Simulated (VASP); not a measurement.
# What spin-orbit coupling changes in InBi, part 2 of 4

What does spin-orbit coupling change in InBi, and what does it cost? All runs use r2SCAN. Left out of this account: 1 further run (fields: a reference on another mesh). The start is a computed cell from the Materials Project.

VASP 6.6.1, plane waves and PAW; the level of theory is named at each step.

Still holding for the runs below: The k-mesh is coarse for a metal.

So far. Step 2 (Band structure (r2SCAN)): There is no gap at this level: valence and conduction bands touch or overlap by little.

### Step 3. Band structure (r2SCAN + SOC)

This step: r2SCAN, spin-orbit coupling; plane waves and PAW (In_d, Bi_d) (VASP 6.6.1).

The mesh alone shows little of the dispersion and can miss band extrema, so KPOINTS_OPT adds a path through the symmetry points after the self-consistent cycle. Spin-orbit coupling needs spinors and the noncollinear program, where each band holds one electron.

The input, INCAR:

```
SYSTEM = InBi
PREC = Accurate
ENCUT = 400
EDIFF = 1E-06
NELM = 100
ISMEAR = -1
SIGMA = 0.05
LREAL = .FALSE.
ALGO = Normal
METAGGA = R2SCAN
LASPH = .TRUE.
LNONCOLLINEAR = .TRUE.
MAGMOM = 0 0 0 0 0 0
NBANDS = 40
GGA_COMPAT = .FALSE.
LSORBIT = .TRUE.
LORBIT = 11
LWAVE = .FALSE.
LCHARG = .FALSE.
KPAR = 2
```

The input, POSCAR:

```
InBi
1.0
    0.0000000000      3.3835383100      3.3835383100
    3.3835383100      0.0000000000      3.3835383100
    3.3835383100      3.3835383100      0.0000000000
In Bi
1 1
Direct
    0.0000000000      0.0000000000      0.0000000000
    0.2500000000      0.2500000000      0.2500000000
```

The input, KPOINTS:

```
Automatic mesh
0
Gamma
9 9 9
0 0 0
```

The input, KPOINTS_OPT:

```
Line mode
16
Line-mode
Reciprocal
  0.00000000   0.00000000   0.00000000 GAMMA
  0.50000000   0.00000000   0.50000000 X

  0.50000000   0.00000000   0.50000000 X
  0.50000000   0.25000000   0.75000000 W

  0.50000000   0.25000000   0.75000000 W
  0.37500000   0.37500000   0.75000000 K

  0.37500000   0.37500000   0.75000000 K
  0.00000000   0.00000000   0.00000000 GAMMA

  0.00000000   0.00000000   0.00000000 GAMMA
  0.50000000   0.50000000   0.50000000 L

  0.50000000   0.50000000   0.50000000 L
  0.62500000   0.25000000   0.62500000 U

  0.62500000   0.25000000   0.62500000 U
  0.50000000   0.25000000   0.75000000 W

  0.50000000   0.25000000   0.75000000 W
  0.50000000   0.50000000   0.50000000 L

  0.50000000   0.50000000   0.50000000 L
  0.37500000   0.37500000   0.75000000 K

  0.62500000   0.25000000   0.62500000 U
  0.50000000   0.00000000   0.50000000 X
```

PAW data sets: In_d and Bi_d (PBE family, release 64).

Command:

```console
$ mpirun -np 2 vasp_ncl
```

The log of the run:

```text
[banner, memory and clock lines left out]
running    2 mpi-ranks, on    1 nodes
 distrk:  each k-point on    1 cores,    2 groups
 distr:  one band on    1 cores,    1 groups

 POSCAR found type information on POSCAR InBi
 POSCAR found :  2 types and       2 ions
 [... a notice as in an earlier step ...]

 LDA part: xc-table for (None), standard interpolation
 POSCAR, INCAR and KPOINTS ok, starting setup
 FFT: planning ... GRIDC
 FFT: planning ... GRID_SOFT
 FFT: planning ... GRID
 WAVECAR not read
 entering main loop
       N       E                     dE             d eps       ncg     rms          rms(c)
DAV:   1     0.214801979731E+03    0.21480E+03   -0.12215E+04  4400   0.143E+03
DAV:   2    -0.528119554993E+02   -0.26761E+03   -0.26114E+03  4424   0.439E+02
DAV:   3    -0.863162997106E+02   -0.33504E+02   -0.33177E+02  5152   0.181E+02
DAV:   4    -0.879507850347E+02   -0.16345E+01   -0.16321E+01  5360   0.437E+01
DAV:   5    -0.880473041340E+02   -0.96519E-01   -0.96505E-01  7272   0.885E+00    0.446E+00
DAV:   6    -0.820477600973E+02    0.59995E+01   -0.20219E+00  5464   0.258E+01    0.195E+00
DAV:   7    -0.820396067739E+02    0.81533E-02   -0.87387E-02  5320   0.334E+00    0.127E+00
DAV:   8    -0.820466863335E+02   -0.70796E-02   -0.32650E-02  5288   0.162E+00    0.624E-01
DAV:   9    -0.820475116241E+02   -0.82529E-03   -0.31236E-03  6664   0.585E-01    0.443E-01
DAV:  10    -0.820475232016E+02   -0.11578E-04   -0.10452E-03  5688   0.494E-01    0.150E-01
DAV:  11    -0.820475407367E+02   -0.17535E-04   -0.49476E-04  5768   0.312E-01    0.254E-02
DAV:  12    -0.820475470322E+02   -0.62956E-05   -0.68056E-05  5632   0.120E-01    0.969E-03
DAV:  13    -0.820475473664E+02   -0.33422E-06   -0.49325E-06  5408   0.165E-02
   1 F= -.82047547E+02 E0= -.82046710E+02  d E =-.167529E-02  mag=     0.0000     0.0000    -0.0000
 Start KPOINTS_OPT (optional k-point list driver)
k-point batch [1-55\160]
       N       E                     dE             ncg
DAV:   1     0.157758469276E+03   -0.32737E+05     4432
DAV:   2    -0.145606864639E+05   -0.14718E+05     4416
DAV:   3    -0.163803483255E+05   -0.18197E+04     5264
DAV:   4    -0.164648268215E+05   -0.84478E+02     5336
DAV:   5    -0.164697897643E+05   -0.49629E+01     7240
DAV:   6    -0.164698593152E+05   -0.69551E-01     6688
DAV:   7    -0.164698622060E+05   -0.28908E-02     6896
DAV:   8    -0.164698623357E+05   -0.12967E-03     6864
DAV:   9    -0.164698623412E+05   -0.55494E-05     4384
DAV:  10    -0.164698623420E+05   -0.78418E-06     3200
[...]
k-point batch [111-160\160]
       N       E                     dE             ncg
DAV:   1     0.380047230837E+04   -0.34074E+05     4016
DAV:   2    -0.960136907256E+04   -0.13402E+05     4008
DAV:   3    -0.112555513611E+05   -0.16542E+04     4720
DAV:   4    -0.113327715324E+05   -0.77220E+02     4888
DAV:   5    -0.113369872198E+05   -0.42157E+01     6568
DAV:   6    -0.113370548806E+05   -0.67661E-01     6080
DAV:   7    -0.113370577285E+05   -0.28479E-02     6264
DAV:   8    -0.113370578641E+05   -0.13564E-03     6240
DAV:   9    -0.113370578700E+05   -0.59359E-05     4160
DAV:  10    -0.113370578708E+05   -0.72792E-06     2992
```

Wall time 12 min (2 MPI ranks of Intel Xeon Platinum 8488C (Sapphire Rapids), shared host); peak memory 1 GiB; 23 min of CPU time.

From OUTCAR (step 3):

```text
The static configuration has the point symmetry T_d .

 Found     55 irreducible k-points:

   k-points           NKPTS =     55   k-points in BZ     NKDIM =     55   number of bands    NBANDS=     40

   NELECT =      28.0000    total number of electrons

 E-fermi :   4.5413

 k-point     1 :       0.0000    0.0000    0.0000
  band No.  band energies     occupation
    ...
     22      -7.5868      1.00000
     23       2.7105      1.00000
     24       2.7105      1.00000
     25       2.9811      1.00000
     26       2.9811      1.00000
     27       4.9296      0.00042
     28       4.9296      0.00042
     29       4.9296      0.00042
     30       4.9296      0.00042
     31       7.1219      0.00000
    ...

 k-point     2 :       0.1111    0.0000    0.0000
  band No.  band energies     occupation
    ...
     22      -7.4964      1.00000
     23       1.7790      1.00000
     24       1.7790      1.00000
     25       3.2398      1.00000
     26       3.2398      1.00000
     27       4.7429      0.01745
     28       4.7447      0.01682
     29       4.9650      0.00021
     30       4.9650      0.00021
     31       7.4302      0.00000
    ...

  Total        0.1047867      0.1047867      0.1047867      0.0000000      0.0000000     -0.0000000
  in kB        2.1670718      2.1670718      2.1670718      0.0000000      0.0000000     -0.0000000
  external PRESSURE =       2.1670718 kB  Pullay stress =       0.0000000 kB

 POSITION                                       TOTAL-FORCE (eV/Angst)
 -----------------------------------------------------------------------------------
      0.00000      0.00000      0.00000        -0.000000     -0.000000     -0.000000
      1.69177      1.69177      1.69177         0.000000      0.000000      0.000000
 -----------------------------------------------------------------------------------
    total drift:                               -0.000000     -0.000000     -0.000000

  FREE ENERGIE OF THE ION-ELECTRON SYSTEM (eV)
  ---------------------------------------------------
  free  energy   TOTEN  =       -82.0475473664 eV

  energy  without entropy=      -82.0458720809  energy(sigma->0) =      -82.04670972

 Spin-Orbit-Coupling matrix elements
 Ion:    1  E_soc:     -0.0796022
 Ion:    2  E_soc:     -1.5729913

 total charge
# of ion       s       p       d       tot
------------------------------------------
    1        0.908   0.644   9.852  11.405
    2        1.428   1.569   9.886  12.883
--------------------------------------------------
tot          2.336   2.213  19.738  24.287

 magnetization (x)
# of ion       s       p       d       tot
------------------------------------------
    1        0.000  -0.000   0.000  -0.000
    2        0.000  -0.000   0.000  -0.000
--------------------------------------------------
tot          0.000  -0.000   0.000  -0.000

 magnetization (y)
# of ion       s       p       d       tot
------------------------------------------
    1        0.000   0.000   0.000   0.000
    2        0.000   0.000   0.000   0.000
--------------------------------------------------
tot          0.000   0.000   0.000   0.000

 magnetization (z)
# of ion       s       p       d       tot
------------------------------------------
    1        0.000   0.000  -0.000   0.000
    2        0.000  -0.000   0.000  -0.000
--------------------------------------------------
tot          0.000  -0.000  -0.000   0.000

[... 6 parts as in an earlier step ...]

[... 6 further parts left out ...]
```

Numbers from this step:

```yaml
bands: 40
irreducible_k_points: 55
free_energy_toten: -82.0475 eV
energy_at_zero_smearing: -82.0467 eV
fermi_energy: 4.541 eV
pressure: 0.2167 GPa
```

On-site spin-orbit energy by atom:

```csv
atom,on-site spin-orbit energy (eV)
In1,-0.08
Bi2,-1.57
```

The electronic bands at the labelled points (eV, zero at the Fermi level; # counts the bands kept):

```csv
point,#3,#4,#5,#6,#7,#8,#9,#10
Γ,-1.56,-1.56,0.39,0.39,0.39,0.39,2.58,2.58
0.47 of the way,-2.00,-2.00,-1.09,-1.09,1.53,1.53,1.93,1.93
X,-2.80,-2.80,-2.06,-2.06,1.14,1.14,1.27,1.27
0.53 of the way,-3.34,-2.72,-2.39,-2.34,1.72,2.05,2.05,2.37
W,-3.62,-2.76,-2.59,-2.58,2.54,3.41,3.65,3.69
0.47 of the way,-3.62,-2.84,-2.49,-2.23,1.94,2.31,3.25,3.71
K,-3.63,-2.93,-2.12,-1.93,1.35,1.42,3.20,3.67
0.53 of the way,-2.51,-1.80,-0.85,-0.58,1.00,1.34,3.37,3.41
Γ,-1.56,-1.56,0.39,0.39,0.39,0.39,2.58,2.58
0.53 of the way,-1.54,-1.54,-0.30,-0.30,0.18,0.18,3.43,3.43
L,-1.84,-1.84,-0.68,-0.68,-0.13,-0.13,3.63,3.63
0.53 of the way,-3.21,-2.54,-1.67,-1.47,1.24,1.48,3.54,3.69
U,-3.63,-2.93,-2.12,-1.93,1.35,1.42,3.20,3.67
0.47 of the way,-3.62,-2.86,-2.43,-2.17,1.81,2.14,3.23,3.70
W,-3.62,-2.76,-2.59,-2.58,2.54,3.41,3.65,3.69
0.47 of the way,-3.37,-2.63,-1.98,-1.64,1.59,2.03,3.29,3.46
L,-1.84,-1.84,-0.68,-0.68,-0.13,-0.13,3.63,3.63
0.47 of the way,-3.04,-2.39,-1.58,-1.38,1.11,1.38,3.50,3.57
K,-3.63,-2.93,-2.12,-1.93,1.35,1.42,3.20,3.67
jump to U,-3.63,-2.93,-2.12,-1.93,1.35,1.42,3.20,3.67
0.53 of the way,-3.16,-2.70,-2.22,-2.09,1.23,1.23,1.71,1.98
X,-2.80,-2.80,-2.06,-2.06,1.14,1.14,1.27,1.27
```

Of the projections kept (In, Bi), the largest for each band there; the rest of the weight can lie on other orbitals:

```csv
point,#3,#4,#5,#6,#7,#8,#9,#10
Γ,Bi 0.83,Bi 0.83,Bi 0.75,Bi 0.75,Bi 0.75,Bi 0.75,In 0.82,In 0.82
X,Bi 0.67,Bi 0.67,Bi 0.61,Bi 0.61,In 0.68,In 0.68,In 0.51,In 0.51
W,Bi 0.72,Bi 0.61,Bi 0.59,Bi 0.65,Bi 0.60,In 0.76,In 0.68,Bi 0.59
K,Bi 0.70,Bi 0.61,Bi 0.65,Bi 0.64,In 0.56,In 0.61,Bi 0.54,Bi 0.51
Γ,Bi 0.83,Bi 0.83,Bi 0.75,Bi 0.75,Bi 0.75,Bi 0.75,In 0.82,In 0.82
L,Bi 0.71,Bi 0.71,Bi 0.67,Bi 0.67,In 0.62,In 0.62,In 0.68,In 0.68
```

There is no gap at this level. Without the coupling there was no gap either. The run took 6.0 times the core time, with 40 spinor bands against 26.

Of the bands kept, 4 cross the Fermi level on this path (spinor bands, one electron each).

### Step 4. Total and projected DOS (r2SCAN)

This step: r2SCAN; plane waves and PAW (In_d, Bi_d) (VASP 6.6.1).

Here the states are counted by energy and projected on the atoms.

The input, INCAR:

```
SYSTEM = InBi
PREC = Accurate
ENCUT = 400
EDIFF = 1E-06
NELM = 100
ISMEAR = -5
SIGMA = 0.05
LREAL = .FALSE.
ALGO = Normal
METAGGA = R2SCAN
LASPH = .TRUE.
NBANDS = 26
LORBIT = 11
LWAVE = .FALSE.
LCHARG = .FALSE.
KPAR = 2
NEDOS = 2001
```

POSCAR is that of step 3.

KPOINTS is that of step 3.

Command:

```console
$ mpirun -np 2 vasp_std
```

The log of the run:

```text
[... set-up lines as in an earlier step ...]
 entering main loop
       N       E                     dE             d eps       ncg     rms          rms(c)
DAV:   1     0.183904492529E+03    0.18390E+03   -0.12116E+04  1828   0.110E+03
DAV:   2    -0.607735901714E+02   -0.24468E+03   -0.23706E+03  1912   0.329E+02
DAV:   3    -0.861751353390E+02   -0.25402E+02   -0.25238E+02  2144   0.120E+02
DAV:   4    -0.871596651648E+02   -0.98453E+00   -0.98386E+00  2340   0.254E+01
DAV:   5    -0.872080793517E+02   -0.48414E-01   -0.48411E-01  2694   0.475E+00    0.435E+00
DAV:   6    -0.812375377931E+02    0.59705E+01   -0.19555E+00  2160   0.201E+01    0.198E+00
DAV:   7    -0.812349687199E+02    0.25691E-02   -0.67340E-02  2264   0.236E+00    0.128E+00
DAV:   8    -0.812450574494E+02   -0.10089E-01   -0.38423E-02  2060   0.128E+00    0.533E-01
DAV:   9    -0.812453119601E+02   -0.25451E-03   -0.49938E-03  2528   0.779E-01    0.270E-01
DAV:  10    -0.812454645051E+02   -0.15254E-03   -0.16165E-03  2444   0.467E-01    0.122E-01
DAV:  11    -0.812453382691E+02    0.12624E-03   -0.38343E-04  2498   0.257E-01    0.360E-02
DAV:  12    -0.812453403190E+02   -0.20499E-05   -0.32593E-05  2570   0.415E-02    0.973E-03
DAV:  13    -0.812453401642E+02    0.15481E-06   -0.15032E-06  1656   0.922E-03
   1 F= -.81245340E+02 E0= -.81245340E+02  d E =0.000000E+00
```

Elapsed: 39 s, on 2 MPI ranks; peak memory 0.38 GiB; 75 s of CPU time.

OUTCAR, selected parts (step 4):

```text
The static configuration has the point symmetry T_d .

 Found     35 irreducible k-points:

   NELECT =      28.0000    total number of electrons

 E-fermi :   4.3359

 k-point     1 :       0.0000    0.0000    0.0000
  band No.  band energies     occupation
    ...
     10     -10.7536      2.00000
     11      -7.6332      2.00000
     12       2.7033      2.00000
     13       4.3350      2.00000
     14       4.3350      2.00000
     15       4.3350      0.00001
     16       7.4310      0.00000
     17       7.4311      0.00000
     18       7.4311      0.00000
     19       9.7479      0.00000
    ...

 k-point     2 :       0.1111    0.0000    0.0000
  band No.  band energies     occupation
    ...
     10     -10.7540      2.00000
     11      -7.5432      2.00000
     12       1.8937      2.00000
     13       4.1761      2.00000
     14       4.1761      2.00000
     15       4.6952      0.00000
     16       7.6003      0.00000
     17       7.6517      0.00000
     18       7.6517      0.00000
     19      10.4002      0.00000
    ...

  Total       -0.0903413     -0.0903413     -0.0903413     -0.0000000      0.0000000     -0.0000000
  in kB       -1.8683308     -1.8683308     -1.8683308     -0.0000000      0.0000000     -0.0000000
  external PRESSURE =      -1.8683308 kB  Pullay stress =       0.0000000 kB

 POSITION                                       TOTAL-FORCE (eV/Angst)
 -----------------------------------------------------------------------------------
      0.00000      0.00000      0.00000         0.000000      0.000000     -0.000000
      1.69177      1.69177      1.69177        -0.000000     -0.000000      0.000000
 -----------------------------------------------------------------------------------
    total drift:                                0.000004      0.000004      0.000004

  FREE ENERGIE OF THE ION-ELECTRON SYSTEM (eV)
  ---------------------------------------------------
  free  energy   TOTEN  =       -81.2453401642 eV

  energy  without entropy=      -81.2453401642  energy(sigma->0) =      -81.24534016

 total charge
# of ion       s       p       d       tot
------------------------------------------
    1        0.890   0.659   9.854  11.402
    2        1.425   1.576   9.883  12.883
--------------------------------------------------
tot          2.315   2.235  19.736  24.286

[... 8 parts as in an earlier step ...]

[... 5 further parts left out ...]
```

With tetrahedra the forces and stress of a metal are not exact derivatives of the energy.

This step gave:

```
bands                  : 26
irreducible k points   : 35
free energy (TOTEN)    : -81.2453 eV
Fermi energy           : 4.336 eV
pressure               : -0.1868 GPa
DOS at the Fermi level : 1.00e-4 states/eV/cell
```

The density of states has structure finer than the step of the table below, so its rows give means over 0.5 eV, whole bins alone (the curve runs from -12.0 to 7.91 eV). Peaks (eV: height): total -10.70: 4.13, -5.59: 3.58, 5.76: 2.59, 7.44: 2.67; Bi p -5.59: 0.501, -2.77: 0.626, -2.10: 0.658, 1.80: 0.376; In p -2.10: 0.331, 3.75: 0.416, 4.69: 0.369, 5.76: 0.504; In s -5.59: 1.43, 1.80: 0.299; Bi s -10.70: 2.80.

States under -12.0 eV and over 7.9 eV are left out. The density of states by energy, zero at the Fermi level; means over each step; values in states/eV/cell:

```csv
energy (eV),total,Bi p,In p,In s,Bi s,In d
-11.5,0.756,0.00149,0.00743,0.0560,0.450,0.0152
-11.0,2.45,0.00296,0.0486,0.0804,1.58,0.0863
-10.5,0.691,2.6e-4,0.0169,0.00546,0.447,0.0272
-10.0,0,0,0,0,0,0
-9.5,0,0,0,0,0,0
-9.0,0,0,0,0,0,0
-8.5,0,0,0,0,0,0
-8.0,0,0,0,0,0,0
-7.5,0,0,0,0,0,0
-7.0,0,0,0,0,0,0
-6.5,0,0,0,0,0,0
-6.0,0.231,0.0312,6.4e-4,0.102,0.00181,4.4e-4
-5.5,2.22,0.309,0.0306,0.893,0.0600,0.00557
-5.0,0.698,0.0980,0.0151,0.255,0.0442,0.00419
-4.5,0.372,0.0520,0.00919,0.129,0.0337,0.00321
-4.0,0.214,0.0294,0.00563,0.0724,0.0245,0.00218
-3.5,0.133,0.0174,0.00345,0.0449,0.0179,0.00145
-3.0,0.640,0.164,0.0824,0.0291,0.0124,0.00465
-2.5,1.60,0.442,0.225,0.0370,0.0134,0.0122
-2.0,2.04,0.625,0.309,0.0257,0.00843,0.0184
-1.5,1.87,0.626,0.282,0.0157,0.00506,0.0246
-1.0,1.41,0.516,0.205,0.00670,0.00227,0.0255
-0.5,0.495,0.198,0.0633,0.00115,3.9e-4,0.0127
0.0,0.0691,0.0279,0.00744,0.00135,6.1e-4,0.00204
0.5,0.216,0.0424,0.0212,0.0351,0.0164,0.00238
1.0,0.568,0.115,0.0580,0.0905,0.0408,0.00622
1.5,1.33,0.216,0.139,0.170,0.0679,0.0200
2.0,1.78,0.261,0.189,0.202,0.0731,0.0306
2.5,0.803,0.110,0.112,0.0674,0.0296,0.0125
3.0,0.821,0.100,0.136,0.0500,0.0221,0.0142
3.5,1.68,0.191,0.298,0.0571,0.0317,0.0376
4.0,1.54,0.176,0.292,0.0316,0.0163,0.0383
4.5,1.69,0.213,0.300,0.0175,0.00869,0.0486
5.0,1.71,0.239,0.279,0.0225,0.0171,0.0517
5.5,1.45,0.206,0.261,0.0217,0.0213,0.0421
6.0,1.53,0.207,0.291,0.0219,0.0176,0.0416
6.5,0.872,0.104,0.135,0.0168,0.00896,0.0274
7.0,1.20,0.120,0.110,0.0207,0.0116,0.0508
7.5,2.26,0.258,0.177,0.0431,0.0154,0.0942
```

Of the states within 0.3 eV of the Fermi level, the largest shares in the PAW spheres are Bi p 40 % and In p 11 %. The rest lies in smaller channels or between the spheres.

(Continued in part 3 of 4.)

[Lines on the potential files, build, host, timing and source positions are cut from VASP's logs without a mark.]

[Logs are printed without paths, hosts, clocks, repeated set-up lines and the standing remarks that a program may print on its own settings, such as how far it seeks lower states.]

[Hosts, paths, dates, database ids (printed as entryN), source tags and the programs' standing remarks are cut or masked in the printed files.]

[A measured line is paired with the nearest computed mode of its activity, which favours agreement.]

[In band tables of VASP the shares of atoms and orbitals are scaled to a sum of 1 inside the atoms' spheres.]
